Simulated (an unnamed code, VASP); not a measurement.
**Sn2Pt in two plane-wave programs**

Wanted: the spread between two codes on one cell, functional and k mesh. The cell comes out of the VASP series on this material, whose earlier steps may have relaxed, scaled or displaced it; both programs get it as it stands.

Calculated with the unnamed code; plane waves, with VASP 6.6.1 beside it; relaxation of cell and atoms at LDA.

**1. Starting point**

Symmetry: Fm-3m, No. 225, cubic system. The conventional cell has a = 6.416 Å, b = 6.416 Å, c = 6.416 Å, α = 90.00°, β = 90.00°, γ = 90.00°. Pt has 8 Sn at 2.78 Å nearest. Nearest to Sn lie 4 Pt at 2.78 Å. Farther neighbours are not listed.

**2. The unnamed code: relaxation of cell and atoms, LDA**

The unnamed code runs on its default PAW (the set named soft_2) files.

The relaxed volume is the usual yardstick between codes: its relative difference is about their pressure difference at one cell divided by the bulk modulus.

Input file input.yaml:

```yaml
crystal:
  lattice:
    - [0.0, 3.2078665877, 3.2078665877]
    - [3.2078665877, 0.0, 3.2078665877]
    - [3.2078665877, 3.2078665877, 0.0]
  atoms:
    - { symbol: Pt, position: [0.0, 0.0, 0.0] }
    - { symbol: Sn, position: [0.75, 0.75, 0.75] }
    - { symbol: Sn, position: [0.25, 0.25, 0.25] }
hamiltonian:
  xc: lda
  pseudopotentials: { kind: paw }
kpoints:
  mp_grid: { grid: [10, 10, 10] }
scf:
  occupations: { method: methfessel_paxton, width: 0.15 }
relax:
  f_tol: 0.01
  max_steps: 60
  cell: { stress_tol: 0.05 }
output:
  forces: true
  stress: true
```

Launch:

```console
> dft run input.yaml --threads 4 --pin off --max-ram 9216MiB --backend cpu --events-out ev --progress --plain --runs-dir out
```

Numbers of over 12 decimals in the logs are rounded to 6 here.

The program printed:

```text
Engine: dft, aarch64-unknown-linux-gnu
Pseudopotentials: kind: paw
Pseudopotential: Pt, paw, valence charge 18, recommended cutoff 420 eV (normal), Pt.paw
Pseudopotential: Sn, paw, valence charge 14, recommended cutoff 420 eV (normal), Sn.paw
Functional definition: SPW92
  exchange = slater_x
  correlation = pw_c
Crystal: 3 atoms, lattice volume = 66.021 Å³
Basis set: ecut = 420 eV, 1243 PW (Γ)
Bands: 28, of which v1, the nominal top of the filled ones, is band 23 counted from 1 (22 counted from 0)
Symmetry: 48 space group operations
Space group: Fm-3m (ITA 225), of the structure as read, at distance tolerance 4.0e-5 Å
k-points: 47 of 1000
Non-local potential: Pt, projectors of the file, l = 0: 3, l = 1: 2, l = 2: 2, l = 3: 1
Non-local potential: Sn, projectors of the file, l = 0: 2, l = 1: 2, l = 2: 2, l = 3: 2
PAW form: soft (Blöchl's): semilocal exchange-correlation on the pseudo side does not see the compensation charge
PAW frozen core: Pt, regenerated for the run's functional, and the local potential with it (the file was generated under x = pbe(κ = 0.804, μ = 0.219515), c = pbe(β = 0.066725))
PAW frozen core: Sn, regenerated for the run's functional, and the local potential with it (the file was generated under x = pbe(κ = 0.804, μ = 0.219515), c = pbe(β = 0.066725))
PAW one-centre angular grid: Pt, 590 points (default); XC on 64 Gauss nodes
PAW one-centre angular grid: Sn, 590 points (default); XC on 64 Gauss nodes
Initial density: superposition of atomic densities (neutral atoms: chi_scale 0, normalization atom), corrected by the library's trained network
Initial wavefunctions: pseudopotential atomic-orbital guess
Functional: x = slater, c = lda
SCF iter   1: F=—  HF=-24005.466879 eV  |F-HF|=—  |Δ(HF+E_count)|=         —  Δρ=7.49e-3  dr2=2.26e-2  ethr=1.77e-3  ⟨swp⟩=6.0  Hψ=5486  notcnv=0
preconditioner: auto → none  [insulator: Δε(μ)=0.117 eV  Ē_g=17.056 eV  σ=0.150 eV  W_gap=0.58  n_scr=14 (ndim 8)  ℏωp=28.2 eV  f_vac=0.043  D(μ)=0.88/eV (n_scr^D=0)  ε∞_Penn≈3.7]
SCF iter   2: F=—  HF=-24005.462678 eV  |F-HF|=—  |Δ(HF+E_count)|=   4.20e-3  S|Δr|=    0.00e0  Δρ=4.36e-3  dr2=1.75e-2  ethr=4.92e-5  ⟨swp⟩=2.1  Hψ=2584  notcnv=0
SCF iter   3: F=—  HF=-24005.459937 eV  |F-HF|=—  |Δ(HF+E_count)|=   2.74e-3  S|Δr|=    0.00e0  Δρ=2.43e-3  dr2=4.02e-3  ethr=3.79e-5  ⟨swp⟩=2.0  Hψ=1648  notcnv=0
SCF iter   4: F=—  HF=-24005.459321 eV  |F-HF|=—  |Δ(HF+E_count)|=   6.16e-4  S|Δr|=    0.00e0  Δρ=1.08e-3  dr2=6.45e-4  ethr=8.74e-6  ⟨swp⟩=1.7  Hψ=1346  notcnv=0
SCF iter   5: F=—  HF=-24005.459215 eV  |F-HF|=—  |Δ(HF+E_count)|=   1.05e-4  S|Δr|=    0.00e0  Δρ=2.03e-4  dr2=2.08e-5  ethr=1.40e-6  ⟨swp⟩=2.1  Hψ=1470  notcnv=0
SCF iter   6: F=—  HF=-24005.459218 eV  |F-HF|=—  |Δ(HF+E_count)|=   2.23e-6  S|Δr|=    0.00e0  Δρ=1.80e-5  dr2=1.32e-7  ethr=4.52e-8  ⟨swp⟩=2.1  Hψ=1593  notcnv=0
SCF iter   7: F=-24005.459218 eV  HF=-24005.459218 eV  |F-HF|=1.96e-9  |Δ(HF+E_count)|=   3.17e-8  S|Δr|=    0.00e0  Δρ=1.80e-6  dr2=2.65e-9  ethr=2.17e-10  ⟨swp⟩=4.3  Hψ=4194  notcnv=0
SCF 1 converged in 7 iterations: F = -24005.459218 eV  dr2 = 2.65e-9
  greatest PAW one-centre occupation: 1.000 electrons in one spin orbital (limit 2), on the Pt atom at site 0 (counted from 0), in its partial waves of l = 0
relax step   1: F+E_penalty+E_count = -24005.45921776 eV  Δ(F+E_penalty+E_count) = +0.000e0 eV  max|allowed force component| = 1.850e-17 eV/Å  Δτ_max = 0.0000 Å  P = -0.344 GPa  Ω = 66.021 Å³  (7 SCF iters, dr2 threshold 1.00e-7 eV, accepted)
[...]
relax step   2: F+E_penalty+E_count = -24005.45901225 eV  Δ(F+E_penalty+E_count) = +2.055e-4 eV  max|allowed force component| = 8.943e-17 eV/Å  Δτ_max = 0.0000 Å  P = +0.600 GPa  Ω = 65.487 Å³  energy of the carried Pulay correction = +2.088e-4 eV  (5 SCF iters, dr2 threshold 2.96e-7 eV, rejected (line search))
[...]
relax step   3: F+E_penalty+E_count = -24005.45950599 eV  Δ(F+E_penalty+E_count) = -2.882e-4 eV  max|allowed force component| = 1.511e-16 eV/Å  Δτ_max = 0.0000 Å  P = -0.003 GPa  Ω = 65.825 Å³  energy of the carried Pulay correction = +7.628e-5 eV  (7 SCF iters, accepted)
[...]
relax step   4: F+E_penalty+E_count = -24005.45941623 eV  Δ(F+E_penalty+E_count) = +8.976e-5 eV  max|allowed force component| = 9.098e-17 eV/Å  Δτ_max = 0.0000 Å  P = -0.003 GPa  Ω = 65.825 Å³  stress off target by 2.57e-3 GPa  SCF on the basis re-selected at this cell (its energy is not comparable with the rows above)  (4 SCF iters)
basis re-selected at this cell: Δ(F+E_penalty+E_count) = +8.976e-5 eV, ΔP = +0.000 GPa vs the last step (what re-selecting the basis moved, of the pressure what is left beyond the Pulay correction that the steps carried, after the strain that the cell walked since its last selection, with what the two solves' SCF thresholds leave and, on support functions, any second-order correction that the steps lacked; it is no m [...]
SCF converged after 4 iterations
Stability not checked: this state was not tested for a lower state beside it, because cold or Methfessel-Paxton smearing, or corrected tetrahedra, fill the levels in a way that the test cannot read (fill_not_monotonic; see scf.lower_state_search)
Free energy (F): -24005.459416 eV
Harris-Foulkes:  -24005.459416 eV  (|F-HF|=1.46e-11)
Internal energy: -24005.459081 eV  (E = F + TS)
E sigma→0 (E₀):  -24005.459332 eV
Entropy (-TS):   -0.000335 eV (-0.112 meV/atom)
Fermi energy:    14.422305 eV
--- Per-component energies (eV) ---
  E_band       = -372.942867
  E_kinetic    = 1019.377475
  E_local      = -3791.369909  (includes V_loc(G=0)·N_el)
  E_nonlocal   = 151.167508
  E_hartree    = 1880.712887
  E_xc         = -1020.310054
  E_vxc        = -502.674964  (∫ρ·V_xc dr)
  E_paw        = -17170.859091  (= ΣΔE_a)
  E_vpaw       = -1010.868974  (= ΣTr[D̂ρ^β])
  E_aug_tail   = 0.000162  (compensation charges beyond the density's cutoff)
  E_ewald      = -5075.491725
  E_core_change = 1.313666  (= ΣΔE_core)
  E_smearing   = -0.000335  (= −TS)
  E_closure    = 0.000000  (closes the sum)
  Σ components = -24005.459416   (vs F -24005.459416, Δ=0.00e0)
--- Forces (eV/Å), atoms counted from 1 ---
  atom   1  Pt     0.00000000    -0.00000000     0.00000000
  atom   2  Sn     0.00000000    -0.00000000    -0.00000000
  atom   3  Sn    -0.00000000     0.00000000     0.00000000
  max |Σ_I F_I| component: 3.70e-17 eV/Å
--- Stress (GPa, compression-positive) ---
       -0.002569       0.000000       0.000000
        0.000000      -0.002569      -0.000000
        0.000000      -0.000000      -0.002569
  P = ⅓ Tr σ = -0.0026 GPa (-0.026 kbar)
--- Relaxed structure (3 steps of the walk, 2 accepted, 1 SCFs on fresh bases) ---
  F+E_penalty+E_count = -24005.45941623 eV   max|allowed force component| = 9.098e-17 eV/Å   (the final SCF, on the basis selected at the relaxed cell)
  cell:  # Å, volume = 65.8253 Å³
    - [0, 3.204702, 3.204702]
    - [3.204702, 0, 3.204702]
    - [3.204702, 3.204702, 0]
  atoms:
    - { symbol: Pt, position: [0, 0, 0] }
    - { symbol: Sn, position: [0.750000, 0.750000, 0.750000] }
    - { symbol: Sn, position: [0.25, 0.25, 0.25] }
```

Elapsed: 4.6 s, on 4 threads of Arm Neoverse V2, shared host; peak memory 0.4 GiB.

**3. VASP: relaxation of cell and atoms, LDA**

The same cell, functional (in two slightly different forms), mesh and smearing now go to VASP, with its own data sets and cutoff.

Lines of VASP's logs that name or quote its potential files are left out.

Input file INCAR:

```
SYSTEM = Sn2Pt
PREC = Accurate
ENCUT = 450
EDIFF = 1E-06
NELM = 100
ISMEAR = 1
SIGMA = 0.15
LREAL = .FALSE.
ALGO = Normal
GGA = CA
NBANDS = 25
LASPH = .TRUE.
LORBIT = 11
LWAVE = .FALSE.
LCHARG = .FALSE.
KPAR = 4
IBRION = 2
NSW = 50
ISIF = 3
EDIFFG = -0.006
```

Input file POSCAR:

```
Sn2Pt
1.0
    0.0000000000      3.2078665877      3.2078665877
    3.2078665877      0.0000000000      3.2078665877
    3.2078665877      3.2078665877      0.0000000000
Pt Sn
1 2
Direct
    0.0000000000      0.0000000000      0.0000000000
    0.7500000000      0.7500000000      0.7500000000
    0.2500000000      0.2500000000      0.2500000000
```

Input file KPOINTS:

```
Automatic mesh
0
Gamma
10 10 10
0 0 0
```

PAW data sets: Pt and Sn_d (LDA family, release 64).

Launch:

```console
> mpirun -np 4 vasp_std
```

The program printed:

```text
[banner, memory and clock lines left out]
running    4 mpi-ranks, on    1 nodes
 distrk:  each k-point on    1 cores,    4 groups
 distr:  one band on    1 cores,    1 groups

 POSCAR found type information on POSCAR PtSn
 POSCAR found :  2 types and       3 ions
 LDA part: xc-table for (Slater(with rela. corr.)+CA(PZ))
 , standard interpolation
 POSCAR, INCAR and KPOINTS ok, starting setup
 FFT: planning ... GRIDC
 FFT: planning ... GRID_SOFT
 FFT: planning ... GRID
 WAVECAR not read
 entering main loop
       N       E                     dE             d eps       ncg     rms          rms(c)
DAV:   1     0.328404309429E+03    0.32840E+03   -0.17714E+04  2392   0.213E+03
DAV:   2     0.177755039203E+02   -0.31063E+03   -0.30222E+03  2454   0.494E+02
DAV:   3    -0.172979626881E+02   -0.35073E+02   -0.34675E+02  2863   0.154E+02
DAV:   4    -0.183535137964E+02   -0.10556E+01   -0.10533E+01  2725   0.293E+01
DAV:   5    -0.183876670319E+02   -0.34153E-01   -0.34151E-01  3335   0.509E+00    0.825E+00
DAV:   6    -0.180280636486E+02    0.35960E+00   -0.14065E+00  2484   0.767E+00    0.380E+00
DAV:   7    -0.179273039494E+02    0.10076E+00   -0.19135E-01  3110   0.415E+00    0.236E+00
DAV:   8    -0.178916456530E+02    0.35658E-01   -0.70467E-02  2746   0.190E+00    0.268E-01
DAV:   9    -0.178910481954E+02    0.59746E-03   -0.47054E-03  2973   0.777E-01    0.174E-01
DAV:  10    -0.178910285494E+02    0.19646E-04   -0.71863E-04  2886   0.280E-01    0.313E-02
DAV:  11    -0.178910272369E+02    0.13126E-05   -0.45750E-05  2556   0.643E-02    0.888E-03
DAV:  12    -0.178910272824E+02   -0.45502E-07   -0.74167E-06  2800   0.311E-02
   1 F= -.17891027E+02 E0= -.17890923E+02  d E =-.178910E+02
 curvature:   0.00 expect dE= 0.000E+00 dE for cont linesearch  0.000E+00
 trial: gam= 0.00000 g(F)=  0.539E-47 g(S)=  0.369E-04 ort = 0.000E+00 (trialstep = 0.100E+01)
 search vector abs. value=  0.369E-04
 bond charge predicted
       N       E                     dE             d eps       ncg     rms          rms(c)
DAV:   1    -0.178917879358E+02   -0.76070E-03   -0.15612E-02  2766   0.173E+00    0.166E-01
DAV:   2    -0.178911283831E+02    0.65955E-03   -0.20941E-03  2611   0.495E-01    0.678E-02
DAV:   3    -0.178910246637E+02    0.10372E-03   -0.21845E-04  3062   0.197E-01    0.307E-02
DAV:   4    -0.178909960648E+02    0.28599E-04   -0.76471E-05  3136   0.118E-01    0.567E-03
DAV:   5    -0.178909942690E+02    0.17959E-05   -0.56186E-06  2472   0.261E-02    0.305E-03
DAV:   6    -0.178909940460E+02    0.22298E-06   -0.31391E-07  1232   0.490E-03
   2 F= -.17890994E+02 E0= -.17890870E+02  d E =0.332364E-04
 trial-energy change:    0.000033  1 .order    0.000019   -0.000037    0.000074
 step:   0.2042(harm=  0.3323)  dis= 0.00000  next Energy=   -17.891031 (dE=-0.365E-05)
 bond charge predicted
       N       E                     dE             d eps       ncg     rms          rms(c)
DAV:   1    -0.178915292545E+02   -0.53499E-03   -0.98954E-03  2770   0.138E+00    0.131E-01
DAV:   2    -0.178911128136E+02    0.41644E-03   -0.13077E-03  2606   0.393E-01    0.541E-02
DAV:   3    -0.178910471260E+02    0.65688E-04   -0.13690E-04  3058   0.157E-01    0.246E-02
DAV:   4    -0.178910288207E+02    0.18305E-04   -0.48112E-05  3133   0.933E-02    0.457E-03
DAV:   5    -0.178910276294E+02    0.11913E-05   -0.33579E-06  2072   0.207E-02    0.241E-03
DAV:   6    -0.178910274907E+02    0.13865E-06   -0.29149E-07  1215   0.520E-03
   3 F= -.17891027E+02 E0= -.17890919E+02  d E =-.208339E-06
 curvature:  -0.16 expect dE=-0.846E-07 dE for cont linesearch -0.846E-07
 trial: gam= 0.00000 g(F)=  0.129E-47 g(S)=  0.529E-06 ort =-0.442E-05 (trialstep = 0.841E+00)
 search vector abs. value=  0.529E-06
 reached required accuracy - stopping structural energy minimisation
```

From OUTCAR (step 3):

```text
ion  position               nearest neighbor table
   1  0.000  0.000  0.000-   2 2.78   2 2.78   2 2.78   2 2.78   3 2.78   3 2.78   3 2.78   3 2.78

  LATTYP: Found a face centered cubic cell.
 ALAT       =     6.4157331754

 Subroutine GETGRP returns: Found 48 space group operations
 (whereof 48 operations were pure point group operations)

The static configuration has the point symmetry O_h .

 Found     47 irreducible k-points:

   k-points           NKPTS =     47   k-points in BZ     NKDIM =     47   number of bands    NBANDS=     25

   dimension x,y,z NGX =    32 NGY =   32 NGZ =   32
   dimension x,y,z NGXF=    64 NGYF=   64 NGZF=   64

   ENCUT  =  450.0 eV  33.07 Ry    5.75 a.u.   7.85  7.85  7.85*2*pi/ulx,y,z

   NELECT =      38.0000    total number of electrons

 k-points in reciprocal lattice and weights: Automatic mesh
   0.00000000  0.00000000  0.00000000       0.001
   0.10000000  0.00000000  0.00000000       0.008
   0.20000000  0.00000000  0.00000000       0.008
   0.30000000  0.00000000  0.00000000       0.008
   0.40000000  0.00000000  0.00000000       0.008
   0.50000000  0.00000000  0.00000000       0.004
   0.10000000  0.10000000  0.00000000       0.006
   0.20000000  0.10000000  0.00000000       0.024
   0.30000000  0.10000000  0.00000000       0.024
[...]
-0.30000000  0.40000000  0.20000000       0.024
  -0.30000000  0.50000000  0.20000000       0.012

 average (electrostatic) potential at core
       1 -65.2047       2 -97.5634       3 -97.5634

 E-fermi :   9.4526

 k-point     1 :       0.0000    0.0000    0.0000
  band No.  band energies     occupation
    ...
     13       4.0917      2.00000
     14       4.0917      2.00000
     15       5.8024      2.00000
     16       5.8024      2.00000
     17       6.4488      2.00000
     18      11.8635     -0.00000
     19      11.8635     -0.00000
     20      11.8635     -0.00000
     21      12.1889     -0.00000
     22      12.1889     -0.00000
    ...

 k-point     2 :       0.1000    0.0000    0.0000
  band No.  band energies     occupation
    ...
     13       4.1443      2.00000
     14       4.1443      2.00000
     15       5.7740      2.00000
     16       5.7740      2.00000
     17       6.8420      2.00000
     18      10.2757     -0.00000
     19      11.2187     -0.00000
     20      11.2187     -0.00000
     21      12.4566      0.00000
     22      12.4966      0.00000
    ...

 k-point     3 :       0.2000    0.0000    0.0000
  band No.  band energies     occupation
    ...
     14       4.2822      2.00000
     15       5.7182      2.00000
     16       5.7182      2.00000
     17       7.2939      2.00000
     18       8.8949      2.00000
     19      10.3877     -0.00000
     20      10.3877     -0.00000
     21      11.9379     -0.00000
     22      12.4806      0.00000
     23      12.4806      0.00000
    ...

  Total        0.0033109      0.0033109      0.0033109      0.0000000      0.0000000     -0.0000000
  in kB        0.0803700      0.0803700      0.0803700      0.0000000      0.0000000     -0.0000000
  external PRESSURE =       0.0803700 kB  Pullay stress =       0.0000000 kB

  energy-cutoff  :      450.00
  volume of cell :       66.00
      direct lattice vectors                 reciprocal lattice vectors
    -0.000000000  3.207575156  3.207575156    -0.155880993  0.155880993  0.155880993
     3.207575156  0.000000000  3.207575156     0.155880993 -0.155880993  0.155880993
     3.207575156  3.207575156  0.000000000     0.155880993  0.155880993 -0.155880993

 POSITION                                       TOTAL-FORCE (eV/Angst)
 -----------------------------------------------------------------------------------
     -0.00000      0.00000      0.00000        -0.000000      0.000000      0.000000
      4.81136      4.81136      4.81136         0.000000      0.000000     -0.000000
      1.60379      1.60379      1.60379        -0.000000     -0.000000     -0.000000
 -----------------------------------------------------------------------------------
    total drift:                               -0.000000     -0.000000      0.000000

  FREE ENERGIE OF THE ION-ELECTRON SYSTEM (eV)
  ---------------------------------------------------
  free  energy   TOTEN  =       -17.8910274907 eV

  energy  without entropy=      -17.8907010021  energy(sigma->0) =      -17.89091866

 reached required accuracy - stopping structural energy minimisation

 total charge
# of ion       s       p       d       tot
------------------------------------------
    1        0.700   0.611   8.160   9.472
    2        1.189   1.095  10.037  12.322
    3        1.189   1.095  10.037  12.322
--------------------------------------------------
tot          3.079   2.802  28.235  34.115

[... 3 further parts left out ...]
```

**4. Side by side**

Known differences besides the PAW data sets themselves: the two LDA forms differ slightly; both relaxations stop at a tolerance, which leaves soft axes loose, and VASP keeps its plane-wave basis; the data sets hold 46 valence electrons in the unnamed code (default PAW (the set named soft_2) files) and 38 in VASP; the cutoff is 420 eV in the unnamed code and 450 eV in VASP; the unnamed code makes its cores anew for this functional, VASP keeps those of its LDA data sets; the unnamed code adds a Pulay correction to the stress that steers its cell, VASP none. Total energies have different zeros and are not compared.

Both answers:

```csv
quantity,unnamed code,VASP,difference
volume (Å³),65.83,66.00,-0.27 %
"edge a after relaxation, in the typed setting (Å)",4.532,4.536,-0.09 %
```

The walks stopped with 0.00 GPa left in the unnamed code and 0.01 GPa in VASP; each walk ends within a tolerance, so the volume difference is uncertain by about these residues over the bulk modulus, most in soft cells.

**5. Results**

| Quantity | Value |
| --- | --- |
| difference in volume (relaxation of cell and atoms, LDA) | -0.27 % |

**Reading.** The difference in volume is -0.27 % (relaxation of cell and atoms, LDA), within the 1.2 % picked in this series as the mark of a large difference, as far as the stopping tolerances let one tell. How closely two codes agree says nothing of how well the functional describes the real material.

[Lines on the potential files, build, host, timing and source positions are cut from VASP's logs without a mark.]

[Logs are printed without paths, hosts, clocks, repeated set-up lines and the standing remarks that a program may print on its own settings, such as how far it seeks lower states.]

[Hosts, paths, dates, database ids (printed as entryN), source tags and the programs' standing remarks are cut or masked in the printed files.]
